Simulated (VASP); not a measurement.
# LiRh (P-6m2) in VASP: elastic constants with PBEsol

Aim: the elastic constants of LiRh with PBEsol.

Everything below comes from runs of VASP 6.6.1. Logs are shortened: lines on timing, memory, paths and dates and some standing lists are left out, and cuts for length are marked.

## 1. The cell of the first run

The structure is hexagonal, space group P-6m2 (No. 187). The conventional cell has a = 2.630 Å, b = 2.630 Å, c = 4.326 Å, α = 90.00°, β = 90.00°, γ = 120.00°. Li (site symmetry -6m2) has 6 Li at 2.63 Å and 6 Rh at 2.64 Å within 3.5 Å. Within 3.5 Å of Rh (site symmetry -6m2) lie 6 Rh at 2.63 Å and 6 Li at 2.64 Å.

## 2. Elastic constants, PBEsol

File INCAR:

```
SYSTEM = LiRh
  ALGO = Normal
  EDIFF = 1E-8
  ENCUT = 600
  GGA = PS
  IBRION = 6
  ISIF = 3
  ISMEAR = -1
  LASPH = .True.
  LCHARG = .False.
  LREAL = .False.
  LWAVE = .False.
  NBANDS = 16
  NELM = 100
  NFREE = 2
  NSW = 1
  POTIM = 0.015
  PREC = Accurate
  SIGMA = 0.15
```

File KPOINTS:

```
k-points
0
Gamma
  18 18 10
  0 0 0
```

File POSCAR:

```
LiRh
1.0
    2.6299851738      0.0000000000      0.0000000000
   -1.3149925869      2.2776339721      0.0000000000
    0.0000000000      0.0000000000      4.3258640011
Li Rh
1 1
Direct
    0.0000000000      0.0000000000      0.5000000000
    0.6666666667      0.3333333333      0.0000000000
```

Potentials or basis: VASP PAW PBE potentials, release 64 (Li_sv, Rh_pv).

The run is started by

```bash
cat potpaw_PBE.64/Li_sv/POTCAR potpaw_PBE.64/Rh_pv/POTCAR > POTCAR
mpirun -np 1 vasp_std > vasp.out
```

OUTCAR:

```text
SYSTEM = LiRh
   EDIFF = 1E-8
   ENCUT = 600
   GGA = PS
   IBRION = 6
   ISIF = 3
   ISMEAR = -1
   LASPH = .True.
   LREAL = .False.
   NELM = 100
   NFREE = 2
   NSW = 1
   POTIM = 0.015
   PREC = Accurate

 ion  position               nearest neighbor table
   1  0.000  0.000  0.500-   2 2.64   2 2.64   2 2.64   2 2.64   2 2.64   2 2.64
   2  0.667  0.333  0.000-   1 2.64   1 2.64   1 2.64   1 2.64   1 2.64   1 2.64

  LATTYP: Found a hexagonal cell.
 ALAT       =     2.6299851738
 C/A-ratio  =     1.6448244820

  Lattice vectors:

 A1 = (   2.6299851738,   0.0000000000,   0.0000000000)
 A2 = (  -1.3149925869,   2.2776339721,   0.0000000000)
 A3 = (   0.0000000000,   0.0000000000,   4.3258640011)

Analysis of symmetry for initial positions (statically):
=====================================================================
 Subroutine PRICEL returns:
 Original cell was already a primitive cell.

 Routine SETGRP: Setting up the symmetry group for a
 hexagonal supercell.

 Subroutine GETGRP returns: Found 12 space group operations
 (whereof 12 operations were pure point group operations)
 out of a pool of 24 trial point group operations.

The static configuration has the point symmetry D_3h.

Analysis of symmetry for dynamics (positions and initial velocities):
=====================================================================
 Subroutine PRICEL returns:
 Original cell was already a primitive cell.

 Routine SETGRP: Setting up the symmetry group for a
 hexagonal supercell.

 Subroutine GETGRP returns: Found 12 space group operations
 (whereof 12 operations were pure point group operations)
 out of a pool of 24 trial point group operations.

The dynamic configuration has the point symmetry D_3h.

 Subroutine INISYM returns: Found 12 space group operations
 (whereof 12 operations are pure point group operations),
 and found     1 'primitive' translations

----------------------------------------------------------------------------------------

                                     Primitive cell

  volume of cell :      25.9125

  direct lattice vectors                    reciprocal lattice vectors
     2.629985174  0.000000000  0.000000000     0.380230280  0.219526055  0.000000000
    -1.314992587  2.277633972  0.000000000     0.000000000  0.439052109  0.000000000
     0.000000000  0.000000000  4.325864001     0.000000000  0.000000000  0.231167693

  length of vectors
     2.629985174  2.629985174  4.325864001     0.439052109  0.439052109  0.231167693

  position of ions in fractional coordinates (direct lattice)
     0.000000000  0.000000000  0.500000000
     0.666666667  0.333333333  0.000000000

  ion indices of the primitive-cell ions
   primitive index   ion index
                 1           1
                 2           2

----------------------------------------------------------------------------------------

 KPOINTS: k-points

Automatic generation of k-mesh.
 Grid dimensions read from file:
 generate k-points for:   18   18   10

 Generating k-lattice:

[... 96 lines left out ...]
 maximum number of plane-waves:       880
 NGX is ok and might be reduce to    24
   NGX = 11   NGY = 11   NGZ = 17

--------------------------------------- Ionic step        1  -------------------------------------------

 number of electron      17.9999997 magnetization

 Free energy of the ion-electron system (eV)
  ---------------------------------------------------
  ext. energy  EPLUGINS =         0.00000000
  ---------------------------------------------------
  free energy    TOTEN  =       -10.42901855 eV

  energy without entropy =      -10.32257095  energy(sigma->0) =      -10.37579475

------------------------ aborting loop because EDIFF is reached ----------------------------------------

  FORCE on cell =-STRESS in cart. coord.  units (eV):
  Direction    XX          YY          ZZ          XY          YZ          ZX
  --------------------------------------------------------------------------------------
  -------------------------------------------------------------------------------------
  Total       -0.0314512     -0.0314512     -0.0076820      0.0000000     -0.0000000     -0.0000000
  in kB       -1.9446350     -1.9446350     -0.4749788      0.0000000     -0.0000000     -0.0000000
  external PRESSURE =      -1.4547496 kB  Pullay stress =       0.0000000 kB
[... 89 lines left out ...]
  FREE ENERGIE OF THE ION-ELECTRON SYSTEM (eV)
  ---------------------------------------------------
  free  energy   TOTEN  =       -10.4237115290 eV

  energy  without entropy=      -10.3204659203  energy(sigma->0) =      -10.37208872

[... ionic steps 4 to 18 ...]

--------------------------------------- Ionic step       19  -------------------------------------------

 number of electron      17.9999997 magnetization

------------------------ aborting loop because EDIFF is reached ----------------------------------------
[... 67 lines left out ...]
--------------------------------------- Ionic step       21  -------------------------------------------

 number of electron      17.9999998 magnetization

 Free energy of the ion-electron system (eV)
  ---------------------------------------------------
  ext. energy  EPLUGINS =         0.00000000
  ---------------------------------------------------
  free energy    TOTEN  =       -10.42851424 eV

  energy without entropy =      -10.32207135  energy(sigma->0) =      -10.37529279

 E-fermi :   6.7368     XC(G=0): -11.4961

 val. band max:        6.7179334338   @ k =   0.1667   0.0556   0.0000
 cond. band min:       6.7556460389   @ k =   0.4444   0.1111   0.0000
 fundamental gap:      0.0377126050
 Fermi energy:         6.7368014006

 k-point     1 :       0.0000    0.0000    0.0000
  band No.  band energies     occupation
      1     -38.9856      2.00000
      2     -38.9561      2.00000
      3     -38.9561      2.00000
      4     -37.8194      2.00000
      5       0.6408      2.00000
      6       3.0136      2.00000
[... 433 lines left out ...]
      3     -38.8835      2.00000
      4     -37.7480      2.00000
      5       2.1361      2.00000
      6       3.2222      2.00000
[... 8 lines left out ...]
     15      19.8362      0.00000
     16      22.2482      0.00000

 [... further k-points ...]
[... 5 lines left out ...]
  --------------------------------------------------------------------------------------
  -------------------------------------------------------------------------------------
  Total       -0.0304971     -0.0304971     -0.0053397      0.0000000      0.0000000      0.0000000
  in kB       -1.8856409     -1.8856409     -0.3301539      0.0000000      0.0000000      0.0000000
  external PRESSURE =      -1.3671452 kB  Pullay stress =       0.0000000 kB
[... 17 lines left out ...]
  FREE ENERGIE OF THE ION-ELECTRON SYSTEM (eV)
  ---------------------------------------------------
  free  energy   TOTEN  =       -10.4285142398 eV

  energy  without entropy=      -10.3220713471  energy(sigma->0) =      -10.37529279

 INTERNAL STRAIN TENSORS FROM STRAINED CELLS
 ============================================

 INTERNAL STRAIN TENSOR FOR ION    1 for displacements in x,y,z  (eV/Angst):
          X           Y           Z          XY          YZ          ZX
  --------------------------------------------------------------------------------
  x     0.00000     0.00000    -0.00000     1.29253     0.00000     0.00000
  y     1.29281    -1.29101     0.00000    -0.00005    -0.00010     0.00002
  z     0.00000     0.00000     0.00000     0.00000    -0.00027     0.00000

 INTERNAL STRAIN TENSORS FROM DISPLACED ATOMS
 ============================================

 INTERNAL STRAIN TENSOR FOR ION    1 for displacements in x,y,z  (eV/Angst):
          X           Y           Z          XY          YZ          ZX
  --------------------------------------------------------------------------------
  x     0.00000     0.00000     0.00000     1.29261     0.00000     0.00000
  y     1.29261    -1.29261     0.00000     0.00000     0.00000     0.00000
  z     0.00000     0.00000     0.00000     0.00000     0.00000     0.00000

 INTERNAL STRAIN TENSOR FOR ION    2 for displacements in x,y,z  (eV/Angst):
          X           Y           Z          XY          YZ          ZX
  --------------------------------------------------------------------------------
  x     0.00000     0.00000     0.00000    -1.29039     0.00000     0.00000
  y    -1.29039     1.29039     0.00000     0.00000     0.00000     0.00000
  z     0.00000     0.00000     0.00000     0.00000     0.00000     0.00000

 Eigenvectors and eigenvalues of the dynamical matrix
 ----------------------------------------------------

   1 f  =   12.969941 THz    81.492541 2PiTHz  432.630655 cm-1    53.639341 meV
             X         Y         Z           dx          dy          dz
      0.000000  0.000000  2.162932     0.000000    0.000000    0.967548
      1.314993  0.759211  0.000000    -0.000000   -0.000000   -0.252687
[... 21 lines left out ...]
   6 f/i=    0.002872 THz     0.018045 2PiTHz    0.095799 cm-1     0.011878 meV
             X         Y         Z           dx          dy          dz
      0.000000  0.000000  2.162932     0.249910    0.039756    0.000000
      1.314993  0.759211  0.000000     0.955439    0.151992    0.000000

--------------------------------------------------------------------------------------------------------

 ELASTIC MODULI CONTR FROM IONIC RELAXATION (kBar)
 Direction    XX          YY          ZZ          XY          YZ          ZX
 --------------------------------------------------------------------------------
 XX        -131.0314    131.0314      0.0000      0.0000      0.0000      0.0000
 YY         131.0314   -131.0314      0.0000     -0.0000      0.0000      0.0000
 ZZ           0.0000      0.0000      0.0000      0.0000      0.0000      0.0000
 XY           0.0000     -0.0000      0.0000   -131.0314      0.0000      0.0000
 YZ           0.0000      0.0000      0.0000      0.0000      0.0000      0.0000
 ZX           0.0000      0.0000      0.0000      0.0000      0.0000      0.0000
 --------------------------------------------------------------------------------

 TOTAL ELASTIC MODULI (kBar)
 Direction    XX          YY          ZZ          XY          YZ          ZX
 --------------------------------------------------------------------------------
 XX        2908.2224   1357.3897    271.8924      0.0000      0.0000      0.0000
 YY        1357.3897   2908.2224    271.8924     -0.0000      0.0000     -0.0000
 ZZ         271.8924    271.8924   1831.7461      0.0000     -0.0000      0.0000
 XY           0.0000     -0.0000      0.0000    775.4164      0.0000      0.0000
 YZ          -0.0000      0.0000     -0.0000      0.0000    224.0198      0.0000
 ZX          -0.0000     -0.0000      0.0000     -0.0000      0.0000    224.0199
 --------------------------------------------------------------------------------
```

Wall time 23 min (1 thread of Intel Xeon 6975P-C (Granite Rapids), shared host); peak memory 0.87 GiB.

Results:

```yaml
Voigt_bulk_modulus: 127 GPa
Highest_phonon_frequency_at_Γ: 433 cm⁻¹
```

Phonon frequencies in cm⁻¹ (negative: imaginary):
```
              q point        frequencies
(0.000, 0.000, 0.000)  0 0 0 180 180 433
```

Elastic tensor in Voigt notation (GPa, in the Cartesian axes of the cell as first typed):
```
291 136  27   0   0   0
136 291  27   0   0   0
 27  27 183   0   0   0
  0   0   0  22   0   0
  0   0   0   0  22   0
  0   0   0   0   0  78
```

Clamped-ion elastic tensor (GPa):
```
304 123  27   0   0   0
123 304  27   0   0   0
 27  27 183   0   0   0
  0   0   0  22   0   0
  0   0   0   0  22   0
  0   0   0   0   0  91
```

Caveat: the cutoff is under 1.25 times the usual one of these potentials, so pressure, stress and relaxed cells hold a basis-set (Pulay) error; the PAW data sets were made with another functional, which shifts forces and pressure a little.
